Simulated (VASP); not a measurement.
# SrCd (Pm-3m) in VASP: single point with r2SCAN

Aim: the single point of SrCd with r2SCAN.

Everything below comes from runs of VASP 6.6.1. Logs are shortened: lines on timing, memory, paths and dates and some standing lists are left out, and cuts for length are marked.

### Step 1. The cell of the first run

It takes space group Pm-3m (No. 221, cubic). Conventional cell: a = 4.003 Å, b = 4.003 Å, c = 4.003 Å, α = 90.00°, β = 90.00°, γ = 90.00°. Within 4.6 Å of Sr (site symmetry m-3m) lie 8 Cd at 3.47 Å and 6 Sr at 4.00 Å. Within 4.6 Å of Cd (site symmetry m-3m) lie 8 Sr at 3.47 Å and 6 Cd at 4.00 Å.

### Step 2. Single point, r2SCAN

The input, POSCAR:

```
SrCd
1.0
    4.0030000000      0.0000000000      0.0000000000
    0.0000000000      4.0030000000      0.0000000000
    0.0000000000      0.0000000000      4.0030000000
Sr Cd
1 1
Direct
    0.5000000000      0.5000000000      0.5000000000
    0.0000000000      0.0000000000      0.0000000000
```

The input, INCAR.step1:

```
SYSTEM = SrCd
PREC = Accurate ; ENCUT = 520
ISMEAR = 0 ; SIGMA = 0.15
LREAL = .False. ; LASPH = .True.
NELM = 60 ; NBANDS = 18
GGA = PE ; ALGO = Normal
EDIFF = 1E-4 ; LWAVE = .True.
LCHARG = .False.
```

The input, INCAR.step2:

```
SYSTEM = SrCd
PREC = Accurate ; ENCUT = 520
EDIFF = 1E-6 ; ISMEAR = 0
SIGMA = 0.15 ; LREAL = .False.
LASPH = .True. ; NELM = 60
ALGO = Normal ; ISIF = 2
LWAVE = .False. ; LCHARG = .False.
METAGGA = R2SCAN ; LMIXTAU = .True.
NBANDS = 18 ; ISTART = 1
```

The input, KPOINTS:

```
Automatic mesh
0
Gamma
  14 14 14
  0 0 0
```

Potentials or basis: VASP PAW PBE potentials, release 64 (Sr_sv, Cd).

The run is started by

```bash
cat potpaw_PBE.64/Sr_sv/POTCAR potpaw_PBE.64/Cd/POTCAR > POTCAR
cp INCAR.step1 INCAR
mpirun -np 1 vasp_std > vasp.out
cp INCAR.step2 INCAR
mpirun -np 1 vasp_std > vasp.out
```

OUTCAR:

```text
SYSTEM = SrCd
   PREC = Accurate
   ENCUT = 520
   EDIFF = 1E-6
   ISMEAR = 0
   LREAL = .False.
   LASPH = .True.
   NELM = 60
   ISIF = 2
   METAGGA = R2SCAN
   ISTART = 1

 ion  position               nearest neighbor table
   1  0.500  0.500  0.500-   2 3.47   2 3.47   2 3.47   2 3.47   2 3.47   2 3.47   2 3.47   2 3.47

   2  0.000  0.000  0.000-   1 3.47   1 3.47   1 3.47   1 3.47   1 3.47   1 3.47   1 3.47   1 3.47

  LATTYP: Found a simple cubic cell.
 ALAT       =     4.0030000000

  Lattice vectors:

 A1 = (   4.0030000000,   0.0000000000,   0.0000000000)
 A2 = (   0.0000000000,   4.0030000000,   0.0000000000)
 A3 = (   0.0000000000,   0.0000000000,   4.0030000000)

Analysis of symmetry for initial positions (statically):
=====================================================================
 Subroutine PRICEL returns:
 Original cell was already a primitive cell.

 Routine SETGRP: Setting up the symmetry group for a
 simple cubic supercell.

 Subroutine GETGRP returns: Found 48 space group operations
 (whereof 48 operations were pure point group operations)
 out of a pool of 48 trial point group operations.

The static configuration has the point symmetry O_h .

Analysis of symmetry for dynamics (positions and initial velocities):
=====================================================================
 Subroutine PRICEL returns:
 Original cell was already a primitive cell.

 Routine SETGRP: Setting up the symmetry group for a
 simple cubic supercell.

 Subroutine GETGRP returns: Found 48 space group operations
 (whereof 48 operations were pure point group operations)
 out of a pool of 48 trial point group operations.

The dynamic configuration has the point symmetry O_h .

 Subroutine INISYM returns: Found 48 space group operations
 (whereof 48 operations are pure point group operations),
 and found     1 'primitive' translations

----------------------------------------------------------------------------------------

                                     Primitive cell

  volume of cell :      64.1441

  direct lattice vectors                    reciprocal lattice vectors
     4.003000000  0.000000000  0.000000000     0.249812641  0.000000000  0.000000000
     0.000000000  4.003000000  0.000000000     0.000000000  0.249812641  0.000000000
     0.000000000  0.000000000  4.003000000     0.000000000  0.000000000  0.249812641

  length of vectors
     4.003000000  4.003000000  4.003000000     0.249812641  0.249812641  0.249812641

  position of ions in fractional coordinates (direct lattice)
     0.500000000  0.500000000  0.500000000
     0.000000000  0.000000000  0.000000000

  ion indices of the primitive-cell ions
   primitive index   ion index
                 1           1
                 2           2

----------------------------------------------------------------------------------------

 KPOINTS: Automatic mesh

Automatic generation of k-mesh.
 Grid dimensions read from file:
 generate k-points for:   14   14   14

 Generating k-lattice:

  Cartesian coordinates                     Fractional coordinates (reciprocal lattice)
     0.017843760  0.000000000  0.000000000     0.071428571  0.000000000  0.000000000
     0.000000000  0.017843760  0.000000000     0.000000000  0.071428571  0.000000000
     0.000000000  0.000000000  0.017843760     0.000000000  0.000000000  0.071428571

  Length of vectors
     0.017843760  0.017843760  0.017843760

  Shift w.r.t. Gamma in fractional coordinates (k-lattice)
     0.000000000  0.000000000  0.000000000

 Subroutine IBZKPT returns following result:
 ===========================================

 Found    120 irreducible k-points:

 Following reciprocal coordinates:
            Coordinates               Weight
  0.000000  0.000000  0.000000      1.000000
  0.071429  0.000000  0.000000      6.000000
  0.142857  0.000000  0.000000      6.000000
  0.214286  0.000000  0.000000      6.000000
  0.285714  0.000000  0.000000      6.000000
  0.357143  0.000000  0.000000      6.000000
[... 16 lines left out ...]
  0.285714  0.214286  0.000000     24.000000
  0.357143  0.214286  0.000000     24.000000
 [... further k-points ...]
   k-points           NKPTS =    120   k-points in BZ     NKDIM =    120   number of bands    NBANDS=     18
   number of dos      NEDOS =    301   number of ions     NIONS =      2
   total plane-waves  NPLWV =  27000
   dimension x,y,z NGX =    30 NGY =   30 NGZ =   30
   dimension x,y,z NGXF=    60 NGYF=   60 NGZF=   60
   ions per type =               1   1
   NGX,Y,Z   is equivalent  to a cutoff of  12.46, 12.46, 12.46 a.u.
   NGXF,Y,Z  is equivalent  to a cutoff of  24.92, 24.92, 24.92 a.u.
 SYSTEM =  SrCd
   PREC   = accura    normal or accurate (medium, high low for compatibility)
   ISTART =      1    job   : 0-new  1-cont  2-samecut
   ICHARG =      0    charge: 1-file 2-atom 10-const
   ISPIN  =      1    spin polarized calculation?
   LNONCOLLINEAR =      F non collinear calculations
   LSORBIT =      F    spin-orbit coupling
   LASPH  =      T    aspherical Exc in radial PAW
   ENCUT  =  520.0 eV  38.22 Ry    6.18 a.u.   7.44  7.44  7.44*2*pi/ulx,y,z
   NELM   =     60;   NELMIN=  2; NELMDL=  0     # of ELM steps
   EDIFF  = 0.1E-05   stopping-criterion for ELM
   LREAL  =      F    real-space projection
   EDIFFG = 0.1E-04   stopping-criterion for IOM
   NSW    =      0    number of steps for IOM
   IBRION =     -1    ionic relax: 0-MD 1-quasi-New 2-CG
   NFREE  =      0    steps in history (QN), initial steepest desc. (CG)
   ISIF   =      2    stress and relaxation
   ISYM   =      2    0-nonsym 1-usesym 2-fastsym
   POTIM  = 0.5000    time-step for ionic-motion
   TEBEG  =    0.0;   TEEND  =   0.0 temperature during run
   PSTRESS=    0.0 pullay stress
   NELECT =      22.0000    total number of electrons
   NUPDOWN=      -1.0000    fix difference up-down
   EMIN   =  10.00;   EMAX   =-10.00  energy-range for DOS
   EFERMI =   0.00;   METHOD = LEGACY
   ISMEAR =     0;   SIGMA  =   0.15  broadening in eV -4-tet -1-fermi 0-gaus
   EFERMI_NEDOS =   21; number of points for ismear=-14 and -15
   IALGO  =     38    algorithm
   IMIX   =      4    mixing-type and parameters
     AMIX     =   0.40;   BMIX     =  1.00
     AMIX_MAG =   1.60;   BMIX_MAG =  1.00
  volume/ion in A,a.u.               =      32.07       216.43
  Fermi-wavevector in a.u.,A,eV,Ry     =   1.145944  2.165521 17.867009  1.313188
  Thomas-Fermi vector in A             =   2.282631
   LORBIT       =      0    0 simple, 1 ext, 2 COOP (PROOUT), +10 PAW based schemes
   METAGGA = R2SCAN    functional components
   LHFCALC =     F    Hartree Fock is set to
   AEXX    =    0.0000 exact exchange contribution
   IVDW    =     0    specifies the selected vdW correction
   LEPSILON=     F    determine dielectric tensor
   LRPA    =     F    only Hartree local field effects (RPA)
 non-spin polarized calculation
 Gauss-broadening in eV      SIGMA  =   0.15
  energy-cutoff  :      520.00
  volume of cell :       64.14
 maximum number of plane-waves:      1755
 NGX is ok and might be reduce to    30
   NGX = 15   NGY = 15   NGZ = 15

 number of electron      21.9999998 magnetization

 Free energy of the ion-electron system (eV)
  ---------------------------------------------------
  ext. energy  EPLUGINS =         0.00000000
  ---------------------------------------------------
  free energy    TOTEN  =       -35.90178227 eV

  energy without entropy =      -35.88668586  energy(sigma->0) =      -35.89423407

 E-fermi :   2.2654     XC(G=0):  -9.7234

 val. band max:        2.2650369520   @ k =   0.5000   0.4286   0.0714
 cond. band min:       2.2675613904   @ k =   0.4286   0.3571   0.2143
 fundamental gap:      0.0025244384
 Fermi energy:         2.2654094178

 k-point     1 :       0.0000    0.0000    0.0000
  band No.  band energies     occupation
      1     -34.9434      2.00000
      2     -16.2664      2.00000
      3     -16.2664      2.00000
      4     -16.2664      2.00000
      5      -6.7608      2.00000
      6      -6.7608      2.00000
[... 10 lines left out ...]
     17       7.9129      0.00000
     18       7.9129      0.00000

 k-point     2 :       0.0714    0.0000    0.0000
  band No.  band energies     occupation
      1     -34.9428      2.00000
      2     -16.2779      2.00000
      3     -16.2655      2.00000
      4     -16.2655      2.00000
      5      -6.7594      2.00000
      6      -6.7515      2.00000
[... 10 lines left out ...]
     17       8.1389      0.00000
     18       8.1389      0.00000

 k-point     3 :       0.1429    0.0000    0.0000
  band No.  band energies     occupation
      1     -34.9412      2.00000
      2     -16.3099      2.00000
      3     -16.2631      2.00000
      4     -16.2631      2.00000
      5      -6.7554      2.00000
      6      -6.7256      2.00000
[... 10 lines left out ...]
     17       8.6306      0.00000
     18       8.6306      0.00000

 k-point     4 :       0.2143    0.0000    0.0000
  band No.  band energies     occupation
      1     -34.9387      2.00000
      2     -16.3557      2.00000
      3     -16.2596      2.00000
      4     -16.2596      2.00000
      5      -6.7497      2.00000
      6      -6.6882      2.00000
[... 375 lines left out ...]
      4     -16.2520      2.00000
      5      -6.7142      2.00000
      6      -6.6446      2.00000
[... 10 lines left out ...]
     17       8.3070      0.00000
     18      10.2805      0.00000

 k-point    23 :       0.2857    0.2143    0.0000
  band No.  band energies     occupation
      1     -34.9315      2.00000
      2     -16.3939      2.00000
      3     -16.3385      2.00000
      4     -16.2476      2.00000
      5      -6.7052      2.00000
      6      -6.6556      2.00000
[... 10 lines left out ...]
     17       8.4687      0.00000
     18      10.6355      0.00000

 k-point    24 :       0.3571    0.2143    0.0000
  band No.  band energies     occupation
      1     -34.9291      2.00000
      2     -16.4363      2.00000
      3     -16.3334      2.00000
      4     -16.2436      2.00000
      5      -6.6995      2.00000
      6      -6.6697      2.00000
[... 10 lines left out ...]
     17       8.7979      0.00000
     18      10.7170      0.00000

 [... further k-points ...]
[... 5 lines left out ...]
  --------------------------------------------------------------------------------------
  -------------------------------------------------------------------------------------
  Total        0.3524330      0.3524330      0.3524330     -0.0000000     -0.0000000     -0.0000000
  in kB        8.8029938      8.8029938      8.8029938     -0.0000000     -0.0000000     -0.0000000
  external PRESSURE =       8.8029938 kB  Pullay stress =       0.0000000 kB

 VOLUME and BASIS-vectors are now :
 -----------------------------------------------------------------------------
  energy-cutoff  :      520.00
  volume of cell :       64.14
      direct lattice vectors                 reciprocal lattice vectors
     4.003000000  0.000000000  0.000000000     0.249812641  0.000000000  0.000000000
     0.000000000  4.003000000  0.000000000     0.000000000  0.249812641  0.000000000
     0.000000000  0.000000000  4.003000000     0.000000000  0.000000000  0.249812641

 POSITION                                       TOTAL-FORCE (eV/Angst)
 -----------------------------------------------------------------------------------
      2.00150      2.00150      2.00150         0.000000      0.000000      0.000000
      0.00000      0.00000      0.00000         0.000000      0.000000      0.000000
 -----------------------------------------------------------------------------------
    total drift:                                0.000000      0.000000     -0.000000

  FREE ENERGIE OF THE ION-ELECTRON SYSTEM (eV)
  ---------------------------------------------------
  free  energy   TOTEN  =       -35.9017822705 eV

  energy  without entropy=      -35.8866858632  energy(sigma->0) =      -35.89423407
```

Run time: 9.5 min. Hardware: 1 thread of Intel Xeon 8259CL, shared host; peak memory 0.28 GiB.

Results:

* Free energy: -35.9018 eV
* Pressure: 0.9 GPa
* Band gap on the k mesh: zero (bands 11 and 12 overlap by 2.46 eV)

Caveat: the PAW data sets were made with another functional, which shifts forces and pressure a little.
